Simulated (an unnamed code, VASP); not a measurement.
## HfO2: VASP beside the unnamed code

Wanted: the spread between two codes on one cell, functional and k mesh. The structure shown is the end of the unnamed-code relaxation below.

Program: the unnamed code. Level of theory: plane waves, with VASP 6.6.1 beside it; LDA. Results are calculated unless marked as measured.

## (1) Starting point

Symmetry: I4/mmm, No. 139, tetragonal system. Conventional cell: a = 3.678 Å, b = 3.678 Å, c = 4.933 Å, α = 90.00°, β = 90.00°, γ = 90.00°. Nearest to O lie 4 Hf at 2.21 Å. Nearest to Hf lie 8 O at 2.21 Å. Farther neighbours and most contacts between anions are not listed.

## (2) the unnamed code: relaxation, LDA

The unnamed code runs on its PAW soft_1 files.

This run makes the geometry at which the two programs are then compared.

input.yaml reads:

```yaml
crystal:
  lattice:
    - [0.0, 2.6009008998, 2.4741204212]
    - [2.6009008998, 0.0, 2.4741204212]
    - [2.6009008998, 2.6009008998, 0.0]
  atoms:
    - { symbol: O, position: [0.25, 0.25, 0.25] }
    - { symbol: O, position: [0.75, 0.75, 0.75] }
    - { symbol: Hf, position: [0.0, 0.0, 0.0] }
  conventional_axes: [[-1, 1, 1], [1, -1, 1], [1, 1, -1]]
kpoints:
  mp_grid: { grid: [8, 8, 8] }
hamiltonian:
  xc: lda
  pseudopotentials: { kind: paw, paw: { folder: soft_1 }, xc_functional: pbe }
scf:
  occupations: { method: fixed }
output:
  forces: true
  stress: true
  eigenvalues: true
relax:
  adjacent_minimum: "off"
  f_tol: 0.001
  max_steps: 60
  cell: { stress_tol: 0.01, fix: [a, b, gamma] }
```

Run with:

```sh
$ dft run input.yaml --threads 8 --pin off --max-ram 20480MiB --backend cpu --events-out ev --progress --plain --runs-dir out
```

Numbers of over 12 decimals in the logs are rounded to 6 here.

What it wrote:

```text
Engine: dft, aarch64-unknown-linux-gnu
Pseudopotentials: kind: paw
Pseudopotential: O, paw, valence charge 6, recommended cutoff 420 eV (normal), soft_1/O.paw
Pseudopotential: Hf, paw, valence charge 26, recommended cutoff 420 eV (normal), soft_1/Hf.paw
Functional definition: SPW92
  exchange = slater_x
  correlation = pw_c
Crystal: 3 atoms, lattice volume = 33.473 Å³
Basis set: ecut = 420 eV, 645 PW (Γ)
Bands: 23, of which v1, the nominal top of the filled ones, is band 19 counted from 1 (18 counted from 0)
Symmetry: 16 space group operations
Space group: I4/mmm (ITA 139), of the structure as read, at distance tolerance 3.2e-5 Å
k-points: 59 of 512
Non-local potential: O, projectors of the file, l = 0: 2, l = 1: 2, l = 2: 1
Non-local potential: Hf, projectors of the file, l = 0: 3, l = 1: 2, l = 2: 2, l = 3: 3
PAW form: soft (Blöchl's): semilocal exchange-correlation on the pseudo side does not see the compensation charge
PAW frozen core: O, regenerated for the run's functional, and the local potential with it (the file was generated under x = pbe(κ = 0.804, μ = 0.219515), c = pbe(β = 0.066725))
PAW frozen core: Hf, regenerated for the run's functional, and the local potential with it (the file was generated under x = pbe(κ = 0.804, μ = 0.219515), c = pbe(β = 0.066725))
PAW one-centre angular grid: O, 110 points (default); XC on 64 Gauss nodes
PAW one-centre angular grid: Hf, 590 points (default); XC on 64 Gauss nodes
Initial density: superposition of atomic densities (chi_scale 0.1, normalization cell, long waves kept (reshape's long-wave potential 0.00 eV rms))
Initial wavefunctions: pseudopotential atomic-orbital guess
Functional: x = slater, c = lda
SCF iter   1: F=—  HF=-16594.102060 eV  |F-HF|=—  |Δ(HF+E_count)|=         —  Δρ=9.08e-2  dr2=2.04e0  ethr=3.10e-3  ⟨swp⟩=4.0  Hψ=4455  notcnv=0  defer=113
preconditioner: auto → none  [insulator: Δε(μ)=2.208 eV  Ē_g=19.031 eV  n_scr=14 (ndim 8)  ℏωp=38.5 eV  f_vac=0.003  ε∞_Penn≈5.1]
SCF iter   2: F=—  HF=-16593.576065 eV  |F-HF|=—  |Δ(HF+E_count)|=   5.26e-1  Δρ=4.23e-2  dr2=5.59e-1  ethr=3.10e-3  ⟨swp⟩=2.3  Hψ=3203  notcnv=0  defer=99
SCF iter   3: F=—  HF=-16593.436862 eV  |F-HF|=—  |Δ(HF+E_count)|=   1.39e-1  Δρ=2.57e-2  dr2=1.12e-1  ethr=1.47e-3  ⟨swp⟩=2.0  Hψ=2349  notcnv=0  defer=118
SCF iter   4: F=—  HF=-16593.423530 eV  |F-HF|=—  |Δ(HF+E_count)|=   1.33e-2  Δρ=1.00e-2  dr2=1.64e-2  ethr=2.94e-4  ⟨swp⟩=2.1  Hψ=1993  notcnv=0  defer=118
SCF iter   5: F=—  HF=-16593.422574 eV  |F-HF|=—  |Δ(HF+E_count)|=   9.56e-4  Δρ=3.34e-3  dr2=1.44e-3  ethr=4.31e-5  ⟨swp⟩=2.0  Hψ=2604  notcnv=0  defer=118
SCF iter   6: F=—  HF=-16593.422800 eV  |F-HF|=—  |Δ(HF+E_count)|=   2.26e-4  Δρ=4.73e-4  dr2=2.35e-5  ethr=3.80e-6  ⟨swp⟩=2.1  Hψ=2217  notcnv=0  defer=118
SCF iter   7: F=—  HF=-16593.422818 eV  |F-HF|=—  |Δ(HF+E_count)|=   1.82e-5  Δρ=4.49e-5  dr2=2.40e-7  ethr=6.19e-8  ⟨swp⟩=2.1  Hψ=2363  notcnv=0  defer=6
SCF iter   8: F=-16593.422818 eV  HF=-16593.422818 eV  |F-HF|=9.28e-10  |Δ(HF+E_count)|=   1.66e-7  Δρ=2.97e-6  dr2=1.16e-9  ethr=2.63e-10  ⟨swp⟩=7.2  Hψ=7090  notcnv=0
SCF 1 converged in 8 iterations: F = -16593.422818 eV  dr2 = 1.16e-9
  greatest PAW one-centre occupation: 0.999 electrons in one spin orbital (limit 2), on the Hf atom at site 2 (counted from 0), in its partial waves of l = 3
relax step   1: F+E_penalty+E_count = -16593.42281824 eV  Δ(F+E_penalty+E_count) = +0.000e0 eV  max|allowed force component| = 2.674e-18 eV/Å  Δτ_max = 0.0000 Å  P = -16.449 GPa  Ω = 33.473 Å³  fix = [a, b, gamma]  reactions: a -23.848, b -23.848 GPa  (8 SCF iters, dr2 threshold 1.00e-7 eV, accepted)
[...]
relax step   4: F+E_penalty+E_count = -16593.42382215 eV  Δ(F+E_penalty+E_count) = -3.225e-6 eV  max|allowed force component| = 1.735e-18 eV/Å  Δτ_max = 0.0000 Å  P = -15.773 GPa  Ω = 33.372 Å³  energy of the carried Pulay correction = +4.833e-4 eV  fix = [a, b, gamma]  reactions: a -23.660, b -23.660 GPa  (5 SCF iters, dr2 threshold 2.94e-10 eV, accepted)
[...]
relax step   5: F+E_penalty+E_count = -16593.42327318 eV  Δ(F+E_penalty+E_count) = +5.490e-4 eV  max|allowed force component| = 1.301e-18 eV/Å  Δτ_max = 0.0000 Å  P = -15.795 GPa  Ω = 33.372 Å³  fix = [a, b, gamma]  reactions: a -23.673, b -23.673 GPa  stress off target by 3.95e-2 GPa on what of the cell is left free  SCF on the basis re-selected at this cell (its energy is not comparable with the rows above)  (6 SCF iters)
[...]
relax step   6: F+E_penalty+E_count = -16593.42328394 eV  Δ(F+E_penalty+E_count) = -1.076e-5 eV  max|allowed force component| = 1.446e-18 eV/Å  Δτ_max = 0.0000 Å  P = -15.781 GPa  Ω = 33.370 Å³  energy of the carried Pulay correction = +1.047e-5 eV  fix = [a, b, gamma]  reactions: a -23.669, b -23.669 GPa  (3 SCF iters, dr2 threshold 3.89e-9 eV, accepted)
[...]
relax step   7: F+E_penalty+E_count = -16593.42326353 eV  Δ(F+E_penalty+E_count) = +2.040e-5 eV  max|allowed force component| = 5.782e-19 eV/Å  Δτ_max = 0.0000 Å  P = -15.781 GPa  Ω = 33.370 Å³  fix = [a, b, gamma]  reactions: a -23.669, b -23.669 GPa  stress off target by 4.67e-3 GPa on what of the cell is left free  SCF on the basis re-selected at this cell (its energy is not comparable with the rows above)  (5 SCF iters)
basis re-selected at this cell: Δ(F+E_penalty+E_count) = +2.040e-5 eV, ΔP = -0.000 GPa vs the last step (what re-selecting the basis moved, of the pressure what is left beyond the Pulay correction that the steps carried, after the strain that the cell walked since its last selection, with what the two solves' SCF thresholds leave and, on support functions, any second-order correction that the steps lacked; it is no m [...]
SCF converged after 5 iterations
Free energy (F): -16593.423264 eV
Harris-Foulkes:  -16593.423264 eV  (|F-HF|=0.00e0)
Internal energy: -16593.423264 eV  (E = F + TS)
E sigma→0 (E₀):  -16593.423264 eV
Fermi energy:    14.376362 eV
--- Per-component energies (eV) ---
  E_band       = -25.833297
  E_kinetic    = 737.703386
  E_local      = -7058.147172  (includes V_loc(G=0)·N_el)
  E_nonlocal   = 186.009832
  E_hartree    = 3349.982651
  E_xc         = -404.071649
  E_vxc        = -434.662454  (∫ρ·V_xc dr)
  E_paw        = -7759.126203  (= ΣΔE_a)
  E_vpaw       = -156.704050  (= ΣTr[D̂ρ^β])
  E_aug_tail   = 0.001879  (compensation charges beyond the density's cutoff)
  E_ewald      = -5648.426919
  E_core_change = 2.650931  (= ΣΔE_core)
  E_smearing   = -0.000000  (= −TS)
  E_closure    = 0.000000  (closes the sum)
  Σ components = -16593.423264   (vs F -16593.423264, Δ=0.00e0)
--- Forces (eV/Å), atoms counted from 1 ---
  atom   1  O     -0.00000000     0.00000000     0.00000000
  atom   2  O     -0.00000000     0.00000000     0.00000000
  atom   3  Hf     0.00000000     0.00000000     0.00000000
  max |Σ_I F_I| component: 1.73e-18 eV/Å
--- Stress (GPa, compression-positive) ---
      -23.669473       0.000000       0.000000
        0.000000     -23.669473       0.000000
        0.000000       0.000000      -0.004671
  P = ⅓ Tr σ = -15.7812 GPa (-157.812 kbar)
--- Band table (eV; the first three rows and the last of 59) ---
  k-point 0: bands = [... 15 lower, 8.7190, 13.1451, 13.1451, 13.8544, 17.3314, 17.6981, 19.5705, 23.9797]
  k-point 1: bands = [... 15 lower, 9.1159, 12.7419, 12.8731, 13.4868, 17.6576, 17.9795, 20.1358, 23.3224]
  k-point 2: bands = [... 15 lower, 10.0738, 11.9188, 12.4063, 12.8191, 18.2008, 18.3331, 20.7320, 22.7904]
  k-point 58: bands = [... 15 lower, 10.4870, 12.2804, 12.2804, 14.3764, 17.4505, 19.1828, 20.8345, 22.0374]
--- Relaxed structure (5 steps of the walk, 5 accepted, 2 SCFs on fresh bases) ---
  F+E_penalty+E_count = -16593.42326353 eV   max|allowed force component| = 5.782e-19 eV/Å   (the final SCF, on the basis selected at the relaxed cell)
  cell:  # Å, volume = 33.3702 Å³
    - [0.0, 2.6009008998, 2.466503]
    - [2.6009008998, 0, 2.466503]
    - [2.6009008998, 2.6009008998, 0]
  atoms:
    - { symbol: O, position: [0.250000, 0.250000, 0.25] }
    - { symbol: O, position: [0.750000, 0.750000, 0.750000] }
    - { symbol: Hf, position: [0, 0, 0] }
```

Wall time 5.2 s (8 threads of Arm Neoverse N1, shared host); peak memory 0.38 GiB.

## (3) VASP: single point, LDA, pair 1

The same cell, functional (in two slightly different forms) and mesh now go to VASP, with its own data sets.

Lines of VASP's logs that name or quote its potential files are left out.

INCAR reads:

```
SYSTEM = HfO2
PREC = Accurate
ENCUT = 600
EDIFF = 1E-06
NELM = 120
ISMEAR = 0
SIGMA = 0.01
LREAL = .FALSE.
ALGO = Normal
GGA = PW92
NBANDS = 17
LASPH = .TRUE.
LORBIT = 11
LWAVE = .FALSE.
LCHARG = .FALSE.
ISIF = 2
GGA_COMPAT = .FALSE.
EFERMI = MIDGAP
KPAR = 2
```

POSCAR reads:

```
HfO2
1.0
    0.0000000000      2.6009008998      2.4665028125
    2.6009008998      0.0000000000      2.4665028125
    2.6009008998      2.6009008998      0.0000000000
O Hf
2 1
Direct
    0.2500000000      0.2500000000      0.2500000000
    0.7500000000      0.7500000000      0.7500000000
    0.0000000000      0.0000000000      0.0000000000
```

KPOINTS reads:

```
Automatic mesh
0
Gamma
8 8 8
0 0 0
```

Potentials, in the order of the species: O and Hf_pv (LDA family, release 64).

Run with:

```sh
$ mpirun -np 2 vasp_std
```

What it wrote:

```text
[banner, memory and clock lines left out]
running    2 mpi-ranks, on    1 nodes
 distrk:  each k-point on    1 cores,    2 groups
 distr:  one band on    1 cores,    1 groups

 POSCAR found type information on POSCAR O Hf
 POSCAR found :  2 types and       3 ions
|                                                                             |
|               ----> ADVICE to this user running VASP <----                  |
|                                                                             |
|     You enforced a specific xc type in the INCAR file but a different       |
|     [... a line on the potential file left out ...]
|     I HOPE YOU KNOW WHAT YOU ARE DOING!                                     |
|                                                                             |

 LDA part: xc-table for (Slater(with rela. corr.)+PW92), standard interpolation
 POSCAR, INCAR and KPOINTS ok, starting setup
 FFT: planning ... GRIDC
 FFT: planning ... GRID_SOFT
 FFT: planning ... GRID
 WAVECAR not read
 entering main loop
       N       E                     dE             d eps       ncg     rms          rms(c)
DAV:   1     0.979116919164E+02    0.97912E+02   -0.13911E+04  2006   0.143E+03
DAV:   2    -0.345072857177E+02   -0.13242E+03   -0.12806E+03  2693   0.311E+02
DAV:   3    -0.385716866377E+02   -0.40644E+01   -0.40554E+01  2342   0.495E+01
DAV:   4    -0.385946307296E+02   -0.22944E-01   -0.22939E-01  2605   0.408E+00
DAV:   5    -0.385947831693E+02   -0.15244E-03   -0.15243E-03  2426   0.312E-01    0.468E+01
DAV:   6    -0.331126330807E+02    0.54822E+01   -0.23543E+01  2080   0.335E+01    0.416E+01
DAV:   7    -0.329303267462E+02    0.18231E+00   -0.83340E-01  2242   0.754E+00    0.291E+01
DAV:   8    -0.328726788564E+02    0.57648E-01   -0.35372E-01  2039   0.534E+00    0.894E+00
DAV:   9    -0.328481352608E+02    0.24544E-01   -0.62860E-02  2073   0.221E+00    0.248E+00
DAV:  10    -0.328478711277E+02    0.26413E-03   -0.25325E-03  2454   0.377E-01    0.801E-02
DAV:  11    -0.328478520389E+02    0.19089E-04   -0.14010E-04  2240   0.922E-02    0.804E-02
DAV:  12    -0.328478531098E+02   -0.10710E-05   -0.97844E-06  2567   0.237E-02    0.319E-02
DAV:  13    -0.328478531006E+02    0.92871E-08   -0.26698E-07  1224   0.478E-03
   1 F= -.32847853E+02 E0= -.32847853E+02  d E =0.000000E+00
```

Hardware: 2 MPI ranks of AMD EPYC 7R43 (Zen 3), shared host.

OUTCAR, selected parts (step 3):

```text
ion  position               nearest neighbor table
   1  0.250  0.250  0.250-   3 2.21   3 2.21   3 2.21   3 2.21
   2  0.750  0.750  0.750-   3 2.21   3 2.21   3 2.21   3 2.21
   3  0.000  0.000  0.000-   2 2.21   2 2.21   2 2.21   1 2.21   2 2.21   1 2.21   1 2.21   1 2.21

  LATTYP: Found a body centered tetragonal cell.
 ALAT       =     3.6782293269
 C/A-ratio  =     1.3411359615

 Subroutine GETGRP returns: Found 16 space group operations
 (whereof 16 operations were pure point group operations)

The static configuration has the point symmetry D_4h.

 Found     59 irreducible k-points:

   k-points           NKPTS =     59   k-points in BZ     NKDIM =     59   number of bands    NBANDS=     17

   dimension x,y,z NGX =    30 NGY =   30 NGZ =   30
   dimension x,y,z NGXF=    60 NGYF=   60 NGZF=   60

   ENCUT  =  600.0 eV  44.10 Ry    6.64 a.u.   7.16  7.16  7.35*2*pi/ulx,y,z

   NELECT =      22.0000    total number of electrons

 k-points in reciprocal lattice and weights: Automatic mesh
   0.00000000  0.00000000  0.00000000       0.002
   0.12500000  0.00000000  0.00000000       0.016
   0.25000000  0.00000000  0.00000000       0.016
   0.37500000  0.00000000  0.00000000       0.016
   0.50000000  0.00000000  0.00000000       0.008
   0.12500000  0.12500000  0.00000000       0.004
   0.25000000  0.12500000  0.00000000       0.016
   0.37500000  0.12500000  0.00000000       0.016
   0.50000000  0.12500000  0.00000000       0.016
[...]
-0.37500000  0.12500000  0.50000000       0.008
  -0.25000000  0.25000000  0.50000000       0.004

 average (electrostatic) potential at core
       1 -70.8329       2 -70.8329       3 -38.0794

 E-fermi :   5.7280

 k-point     1 :       0.0000    0.0000    0.0000
  band No.  band energies     occupation
    ...
      7      -1.3651      2.00000
      8      -1.3651      2.00000
      9       3.0249      2.00000
     10       3.0249      2.00000
     11       3.7437      2.00000
     12       7.1981      0.00000
     13       7.5692      0.00000
     14       9.5131      0.00000
     15      13.8482      0.00000
     16      13.8482      0.00000
    ...

 k-point     2 :       0.1250    0.0000    0.0000
  band No.  band energies     occupation
    ...
      7      -1.2289      2.00000
      8      -0.9814      2.00000
      9       2.6275      2.00000
     10       2.7560      2.00000
     11       3.3771      2.00000
     12       7.5260      0.00000
     13       7.8502      0.00000
     14      10.0802      0.00000
     15      13.1927      0.00000
     16      13.6045      0.00000
    ...

 k-point     3 :       0.2500    0.0000    0.0000
  band No.  band energies     occupation
    ...
      7      -0.8612      2.00000
      8      -0.0431      2.00000
      9       1.8208      2.00000
     10       2.2950      2.00000
     11       2.7107      2.00000
     12       8.0720      0.00000
     13       8.2044      0.00000
     14      10.6469      0.00000
     15      12.6894      0.00000
     16      13.1543      0.00000
    ...

  Total       -5.6573438     -5.6573438     -0.6423564      0.0000000      0.0000000      0.0000000
  in kB     -271.6213713   -271.6213713    -30.8409261      0.0000000      0.0000000      0.0000000
  external PRESSURE =    -191.3612229 kB  Pullay stress =       0.0000000 kB

  energy-cutoff  :      600.00
  volume of cell :       33.37
      direct lattice vectors                 reciprocal lattice vectors
     0.000000000  2.600900900  2.466502812    -0.192241081  0.192241081  0.202716169
     2.600900900  0.000000000  2.466502812     0.192241081 -0.192241081  0.202716169
     2.600900900  2.600900900  0.000000000     0.192241081  0.192241081 -0.202716169

 POSITION                                       TOTAL-FORCE (eV/Angst)
 -----------------------------------------------------------------------------------
      1.30045      1.30045      1.23325        -0.000000     -0.000000     -0.000000
      3.90135      3.90135      3.69975         0.000000      0.000000      0.000000
      0.00000      0.00000      0.00000         0.000000      0.000000     -0.000000
 -----------------------------------------------------------------------------------
    total drift:                                0.000000     -0.000000      0.000000

  FREE ENERGIE OF THE ION-ELECTRON SYSTEM (eV)
  ---------------------------------------------------
  free  energy   TOTEN  =       -32.8478531006 eV

  energy  without entropy=      -32.8478531006  energy(sigma->0) =      -32.84785310

 total charge
# of ion       s       p       d       tot
------------------------------------------
    1        1.545   3.515   0.000   5.060
    2        1.545   3.515   0.000   5.060
    3        0.290   6.554   1.354   8.199
--------------------------------------------------
tot          3.381  13.585   1.354  18.319

[... 3 further parts left out ...]
```

The gap is read on the k-mesh alone, so it is an upper bound where the band edges lie off the mesh. Harder data sets than Hf_pv exist (the GW ones), and pressures, volumes and forces can shift noticeably with them.

## (4) Comparison

Known differences besides the potentials themselves: fixed occupations in the unnamed code, narrow Gaussian smearing in VASP; the data sets hold 38 valence electrons in the unnamed code (on its PAW soft_1 files) and 22 in VASP; the cutoff is 420 eV in the unnamed code and 600 eV in VASP; VASP's log shows a relativistic correction to its local exchange, the unnamed code's none; the unnamed code's pressure holds a Pulay correction, VASP's none. Total energies have different zeros and are not compared.

Both answers:

| quantity | unnamed code | VASP | difference |
| --- | --- | --- | --- |
| pressure (GPa) | -15.78 | -19.14 | +3.35 |
| gap on the k mesh (eV) | 2.955 | 2.940 | +0.015 |

A gap on the mesh is an upper bound, since the band edges may lie between its points; neither run holds spin-orbit coupling, which can move the band edges of a compound of Hf.

## (5) What the set-up changes

Further runs change the set-up of one program: the unnamed code's method, potentials or start, or VASP's data sets, cutoff or form of LDA. The table gives the unnamed code less VASP for each quantity, since a change that brings one quantity closer may part another.

| run | pressure (GPa) | gap on the k mesh (eV) |
| --- | --- | --- |
| as above | 3.4 | 0.015 |
| VASP with the data sets O and Hf_sv | 2.4 | 0.014 |

## (6) the unnamed code: relaxation, LDA

This run makes the geometry at which the two programs are then compared. The cell compared in this pair holds 31.04 Å³, against 33.37 Å³ for the pair before.

The structure compared here is the end of the unnamed-code relaxation.

input.yaml, the sections that differ from step 2:

```yaml
crystal:
  lattice:
    - [0.0166724417, 2.492530029, 2.492530029]
    - [2.492530029, 0.0166724417, 2.492530029]
    - [2.492530029, 2.492530029, 0.0166724417]
  atoms:
    - { symbol: O, position: [0.25, 0.25, 0.25] }
    - { symbol: O, position: [0.75, 0.75, 0.75] }
    - { symbol: Hf, position: [0.0, 0.0, 0.0] }
  conventional_axes: [[-1, 1, 0], [0, -1, 1], [1, 1, 1]]
# kpoints, hamiltonian, scf, output, relax: as in step 2
```

Run with:

```sh
$ dft run input.yaml --threads 8 --pin off --max-ram 20480MiB --backend cpu --events-out ev --progress --plain --runs-dir out
```

What it wrote:

```text
[...]
Crystal: 3 atoms, lattice volume = 30.660 Å³
Basis set: ecut = 420 eV, 609 PW (Γ)
Bands: 23, of which v1, the nominal top of the filled ones, is band 19 counted from 1 (18 counted from 0)
Symmetry: 12 space group operations
[...]
k-points: 65 of 512
[...]
--- Relaxed structure (5 steps of the walk, 5 accepted, 2 SCFs on fresh bases) ---
[...]
cell:  # Å, volume = 31.0392 Å³
    - [0.037295, 2.513153, 2.513153]
    - [2.513153, 0.037295, 2.513153]
    - [2.513153, 2.513153, 0.037295]
  atoms:
    - { symbol: O, position: [0.248813, 0.248813, 0.248813] }
    - { symbol: O, position: [0.751187, 0.751187, 0.751187] }
    - { symbol: Hf, position: [-2.3267604617668047e-19, 2.344276851728483e-19, -2.61870029386026e-19] }
[key lines of the parts left out:]
SCF converged after 6 iterations
Free energy (F): -16593.613624 eV
Fermi energy:    15.377842 eV
P = ⅓ Tr σ = 2.2875 GPa (22.875 kbar)
```

Wall time 5.9 s (8 threads of Arm Neoverse N1, shared host); peak memory 0.38 GiB.

(Part 1 of 2 ends here.)

[Lines on the potential files, build, host, timing and source positions are cut from VASP's logs without a mark.]

[Logs are printed without paths, hosts, clocks, repeated set-up lines and the standing remarks that a program may print on its own settings, such as how far it seeks lower states.]

[Hosts, paths, dates, database ids (printed as entryN), source tags and the programs' standing remarks are cut or masked in the printed files.]

[VASP runs that did not converge can be left out without a line of their own.]
